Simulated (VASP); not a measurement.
# CsLaS2 (C2/m) in VASP: relaxation of the atoms with LDA

Aim: the relaxation of the atoms of CsLaS2 with LDA.

Everything below comes from runs of VASP 6.6.1. Logs are shortened: lines on timing, memory, paths and dates and some standing lists are left out, and cuts for length are marked.

**1. The cell of the first run**

Symmetry: C2/m, No. 12, monoclinic system. Conventional cell: a = 7.349 Å, b = 4.264 Å, c = 8.204 Å, α = 90.00°, β = 107.37°, γ = 90.00°. Cs (site symmetry 2/m) has 6 S at 3.45 Å and 6 Cs at 4.25 to 4.26 Å and 6 La at 4.62 Å within 4.7 Å. Within 3.8 Å of La (site symmetry 2/m) lie 6 S at 2.87 Å. Within 3.9 Å of S (site symmetry m) lie 3 La at 2.87 Å and 3 Cs at 3.45 Å and 3 S at 3.86 Å.

**2. Relaxation of the atoms, LDA (strain xx of +0.005)**

INCAR reads:

```
SYSTEM = CsLaS2
PREC = Accurate ; ENCUT = 520
EDIFF = 1E-6 ; ISMEAR = 0
SIGMA = 0.01 ; LREAL = .FALSE.
LASPH = .TRUE. ; NELM = 100
ALGO = Normal ; ISIF = 2
LWAVE = .FALSE. ; LCHARG = .FALSE.
IBRION = 2 ; NSW = 50
EDIFFG = -0.002 ; KPAR = 4
```

KPOINTS reads:

```
Automatic mesh
0
G
  6 6 6
  0 0 0
```

POSCAR reads:

```
CsLaS2
1.0
    2.1321046343      1.2248467887      7.8300971776
   -2.1321046343      1.2248467887      7.8300971776
    0.0000000000     -2.4496940607      7.8300971020
Cs La S
1 1 2
Direct
    1.0000000000      0.0000000000      0.0000000000
    0.5000000000      0.5000000000      0.5000000000
    0.2300512822      0.2300512822      0.2300512822
    0.7699487178      0.7699487178      0.7699487178
```

Potentials or basis: VASP PAW LDA potentials, release 64 (Cs_sv, La, S).

Command:

```
$ cat potpaw_LDA.64/Cs_sv/POTCAR potpaw_LDA.64/La/POTCAR potpaw_LDA.64/S/POTCAR > POTCAR
$ mpirun -np 4 vasp_std > vasp.out
```

OUTCAR:

```text
SYSTEM = CsLaS2
   PREC = Accurate
   ENCUT = 520
   EDIFF = 1E-6
   ISMEAR = 0
   LREAL = .FALSE.
   LASPH = .TRUE.
   NELM = 100
   ISIF = 2
   IBRION = 2
   NSW = 50
   EDIFFG = -0.002

 ion  position               nearest neighbor table
   1  0.000  0.000  0.000-
   2  0.500  0.500  0.500-   3 2.87   4 2.87   3 2.87   3 2.87   4 2.87   4 2.87
   3  0.230  0.230  0.230-   2 2.87   2 2.87   2 2.87
   4  0.770  0.770  0.770-   2 2.87   2 2.87   2 2.87

  LATTYP: Found a base centered monoclinic cell.
 ALAT       =     7.3490816988
 B/A-ratio  =     0.5802370205
 C/A-ratio  =     1.1163780942
 COS(beta)  =    -0.2985846239

  Lattice vectors:

 A1 = (   2.1321046343,   3.6745408494,   0.0000000756)
 A2 = (  -2.1321046343,   3.6745408494,   0.0000000756)
 A3 = (   0.0000000000,  -2.4496940607,   7.8300971020)

Analysis of symmetry for initial positions (statically):
=====================================================================
 Subroutine PRICEL returns:
 Original cell was already a primitive cell.

 Routine SETGRP: Setting up the symmetry group for a
 base centered monoclinic supercell.

 Subroutine GETGRP returns: Found  4 space group operations
 (whereof  4 operations were pure point group operations)
 out of a pool of  4 trial point group operations.

The static configuration has the point symmetry C_2h.

Analysis of symmetry for dynamics (positions and initial velocities):
=====================================================================
 Subroutine PRICEL returns:
 Original cell was already a primitive cell.

 Routine SETGRP: Setting up the symmetry group for a
 base centered monoclinic supercell.

 Subroutine GETGRP returns: Found  4 space group operations
 (whereof  4 operations were pure point group operations)
 out of a pool of  4 trial point group operations.

The dynamic configuration has the point symmetry C_2h.

 Subroutine INISYM returns: Found  4 space group operations
 (whereof  4 operations are pure point group operations),
 and found     1 'primitive' translations

----------------------------------------------------------------------------------------

                                     Primitive cell

  volume of cell :     122.6899

  direct lattice vectors                    reciprocal lattice vectors
     2.132104634  1.224846789  7.830097178     0.234510067  0.136071422  0.042570782
    -2.132104634  1.224846789  7.830097178    -0.234510067  0.136071422  0.042570782
     0.000000000 -2.449694061  7.830097102     0.000000000 -0.272142846  0.042570773

  length of vectors
     8.207103121  8.207103121  8.204353821     0.274449767  0.274449767  0.275452354

  position of ions in fractional coordinates (direct lattice)
     0.000000000  0.000000000  0.000000000
     0.500000000  0.500000000  0.500000000
     0.230051282  0.230051282  0.230051282
     0.769948718  0.769948718  0.769948718

  ion indices of the primitive-cell ions
   primitive index   ion index
                 1           1
                 2           2
                 3           3
                 4           4

----------------------------------------------------------------------------------------

 KPOINTS: Automatic mesh

Automatic generation of k-mesh.
 Grid dimensions read from file:
 generate k-points for:    6    6    6

 Generating k-lattice:

  Cartesian coordinates                     Fractional coordinates (reciprocal lattice)
     0.039085011  0.022678570  0.007095130     0.166666667  0.000000000  0.000000000
    -0.039085011  0.022678570  0.007095130     0.000000000  0.166666667  0.000000000
     0.000000000 -0.045357141  0.007095129     0.000000000  0.000000000  0.166666667

  Length of vectors
     0.045741628  0.045741628  0.045908726

  Shift w.r.t. Gamma in fractional coordinates (k-lattice)
     0.000000000  0.000000000  0.000000000

 Subroutine IBZKPT returns following result:
 ===========================================

 Found     68 irreducible k-points:

 Following reciprocal coordinates:
            Coordinates               Weight
  0.000000  0.000000  0.000000      1.000000
  0.166667 -0.000000  0.000000      4.000000
  0.333333 -0.000000  0.000000      4.000000
  0.500000  0.000000  0.000000      2.000000
  0.166667  0.166667  0.000000      2.000000
  0.333333  0.166667  0.000000      4.000000
[... 16 lines left out ...]
 -0.333333  0.166667  0.166667      4.000000
 -0.166667  0.166667  0.166667      4.000000
 [... further k-points ...]
   k-points           NKPTS =     68   k-points in BZ     NKDIM =     68   number of bands    NBANDS=     20
   number of dos      NEDOS =    301   number of ions     NIONS =      4
   total plane-waves  NPLWV = 262144
   dimension x,y,z NGX =    64 NGY =   64 NGZ =   64
   dimension x,y,z NGXF=   128 NGYF=  128 NGZF=  128
   ions per type =               1   1   2
   NGX,Y,Z   is equivalent  to a cutoff of  12.96, 12.96, 12.97 a.u.
   NGXF,Y,Z  is equivalent  to a cutoff of  25.93, 25.93, 25.94 a.u.
 SYSTEM =  CsLaS2
   PREC   = accura    normal or accurate (medium, high low for compatibility)
   ISTART =      0    job   : 0-new  1-cont  2-samecut
   ICHARG =      2    charge: 1-file 2-atom 10-const
   ISPIN  =      1    spin polarized calculation?
   LNONCOLLINEAR =      F non collinear calculations
   LSORBIT =      F    spin-orbit coupling
   LASPH  =      T    aspherical Exc in radial PAW
   ENCUT  =  520.0 eV  38.22 Ry    6.18 a.u.  15.26 15.26 15.25*2*pi/ulx,y,z
   NELM   =    100;   NELMIN=  2; NELMDL= -5     # of ELM steps
   EDIFF  = 0.1E-05   stopping-criterion for ELM
   LREAL  =      F    real-space projection
   EDIFFG = -.2E-02   stopping-criterion for IOM
   NSW    =     50    number of steps for IOM
   IBRION =      2    ionic relax: 0-MD 1-quasi-New 2-CG
   NFREE  =      1    steps in history (QN), initial steepest desc. (CG)
   ISIF   =      2    stress and relaxation
   ISYM   =      2    0-nonsym 1-usesym 2-fastsym
   POTIM  = 0.5000    time-step for ionic-motion
   TEBEG  =    0.0;   TEEND  =   0.0 temperature during run
   PSTRESS=    0.0 pullay stress
   NELECT =      32.0000    total number of electrons
   NUPDOWN=      -1.0000    fix difference up-down
   EMIN   =  10.00;   EMAX   =-10.00  energy-range for DOS
   EFERMI =   0.00;   METHOD = LEGACY
   ISMEAR =     0;   SIGMA  =   0.01  broadening in eV -4-tet -1-fermi 0-gaus
   EFERMI_NEDOS =   21; number of points for ismear=-14 and -15
   IALGO  =     38    algorithm
   IMIX   =      4    mixing-type and parameters
     AMIX     =   0.40;   BMIX     =  1.00
     AMIX_MAG =   1.60;   BMIX_MAG =  1.00
  volume/ion in A,a.u.               =      30.67       206.99
  Fermi-wavevector in a.u.,A,eV,Ry     =   1.045976  1.976609 14.885682  1.094067
  Thomas-Fermi vector in A             =   2.180795
   LORBIT       =      0    0 simple, 1 ext, 2 COOP (PROOUT), +10 PAW based schemes
   GGA     = CA    functional components
   LHFCALC =     F    Hartree Fock is set to
   AEXX    =    0.0000 exact exchange contribution
   IVDW    =     0    specifies the selected vdW correction
   LEPSILON=     F    determine dielectric tensor
   LRPA    =     F    only Hartree local field effects (RPA)
 conjugate gradient relaxation of ions
 non-spin polarized calculation
 Gauss-broadening in eV      SIGMA  =   0.01
  energy-cutoff  :      520.00
  volume of cell :      122.69
 maximum number of plane-waves:      3334
 NGX is ok and might be reduce to    64
   NGX = 31   NGY = 31   NGZ = 31

--------------------------------------- Ionic step        1  -------------------------------------------

 number of electron      32.0000000 magnetization

 Free energy of the ion-electron system (eV)
  ---------------------------------------------------
  ext. energy  EPLUGINS =         0.00000000
  ---------------------------------------------------
  free energy    TOTEN  =       -23.64018324 eV

  energy without entropy =      -23.64018324  energy(sigma->0) =      -23.64018324

------------------------ aborting loop because EDIFF is reached ----------------------------------------

  FORCE on cell =-STRESS in cart. coord.  units (eV):
  Direction    XX          YY          ZZ          XY          YZ          ZX
  --------------------------------------------------------------------------------------
  -------------------------------------------------------------------------------------
  Total       -0.3210151     -0.1001611     -0.0973806      0.0000000     -0.0581926      0.0000000
  in kB       -4.1920585     -1.3079800     -1.2716698      0.0000000     -0.7599229      0.0000000
  external PRESSURE =      -2.2572361 kB  Pullay stress =       0.0000000 kB
[... 289 lines left out ...]
  energy  without entropy=      -23.6404117095  energy(sigma->0) =      -23.64041171

--------------------------------------- Ionic step        9  -------------------------------------------

 number of electron      32.0000000 magnetization

 Free energy of the ion-electron system (eV)
  ---------------------------------------------------
  ext. energy  EPLUGINS =         0.00000000
  ---------------------------------------------------
  free energy    TOTEN  =       -23.64041373 eV

  energy without entropy =      -23.64041373  energy(sigma->0) =      -23.64041373

 E-fermi :   3.0961     XC(G=0):  -9.2025

 val. band max:        2.9727114318   @ k =   0.0000   0.0000   0.0000
 cond. band min:       5.1930236440   @ k =   0.5000   0.5000   0.0000
 fundamental gap:      2.2203122122
 Fermi energy:         3.0960630060

 k-point     1 :       0.0000    0.0000    0.0000
  band No.  band energies     occupation
      1     -27.6346      2.00000
      2     -17.4327      2.00000
      3     -11.8205      2.00000
      4     -11.2841      2.00000
      5     -11.2819      2.00000
      6      -7.6003      2.00000
[... 12 lines left out ...]
     19       6.6614      0.00000
[... 513 lines left out ...]
      4     -11.5929      2.00000
      5     -11.3729      2.00000
      6      -7.3643      2.00000
[... 12 lines left out ...]
     19       6.7363      0.00000
     20       6.8007      0.00000

 [... further k-points ...]

------------------------ aborting loop because EDIFF is reached ----------------------------------------

  FORCE on cell =-STRESS in cart. coord.  units (eV):
  Direction    XX          YY          ZZ          XY          YZ          ZX
  --------------------------------------------------------------------------------------
  -------------------------------------------------------------------------------------
  Total       -0.2648664     -0.0568835     -0.0670101      0.0000000     -0.0396315      0.0000000
  in kB       -3.4588257     -0.7428284     -0.8750681      0.0000000     -0.5175377      0.0000000
  external PRESSURE =      -1.6922407 kB  Pullay stress =       0.0000000 kB
[... 19 lines left out ...]
  FREE ENERGIE OF THE ION-ELECTRON SYSTEM (eV)
  ---------------------------------------------------
  free  energy   TOTEN  =       -23.6404137304 eV

  energy  without entropy=      -23.6404137304  energy(sigma->0) =      -23.64041373

 reached required accuracy - stopping structural energy minimisation
```

Wall time 5.6 min (4 MPI ranks of Intel Xeon Platinum 8488C (Sapphire Rapids), shared host); peak memory 0.64 GiB.

What came out:

* Free energy: -23.6404 eV
* Energy gained by relaxing: 0.1 meV/atom
* Ionic steps: 9
* Pressure after relaxing: -0.2 GPa
* Band gap on the k mesh: 2.22 eV (least direct gap 2.35 eV)

Stress tensor (GPa, compression positive):
```
-0.35  0.00  0.00
 0.00 -0.07 -0.05
 0.00 -0.05 -0.09
```

The path:
```
step  energy change (eV)  largest force (eV/Å)  pressure (GPa)
   1              0.0000                0.0392           -0.23
   2             -0.0001                0.0275           -0.21
   3             -0.0002                0.0056           -0.16
   4             -0.0002                0.0049           -0.17
   5             -0.0002                0.0046           -0.17
   6             -0.0002                0.0051           -0.17
   7             -0.0002                0.0041           -0.16
   8             -0.0002                0.0034           -0.17
   9             -0.0002                0.0004           -0.17
```

Final structure:
```yaml
crystal:
  lattice:
    - [2.13210, 1.22485, 7.83010]
    - [-2.13210, 1.22485, 7.83010]
    - [0.00000, -2.44969, 7.83010]
  atoms:
    - { symbol: Cs, position: [0.00000, 0.00000, 0.00000] }
    - { symbol: La, position: [0.50000, 0.50000, 0.50000] }
    - { symbol: S, position: [0.22947, 0.22947, 0.23054] }
    - { symbol: S, position: [0.77053, 0.77053, 0.76946] }
```

Caveat: the cell differs from its parent crystal (strain xx of +0.005); spin-orbit coupling is left out, which moves the levels of the heavy elements. A k mesh can miss the band edges.
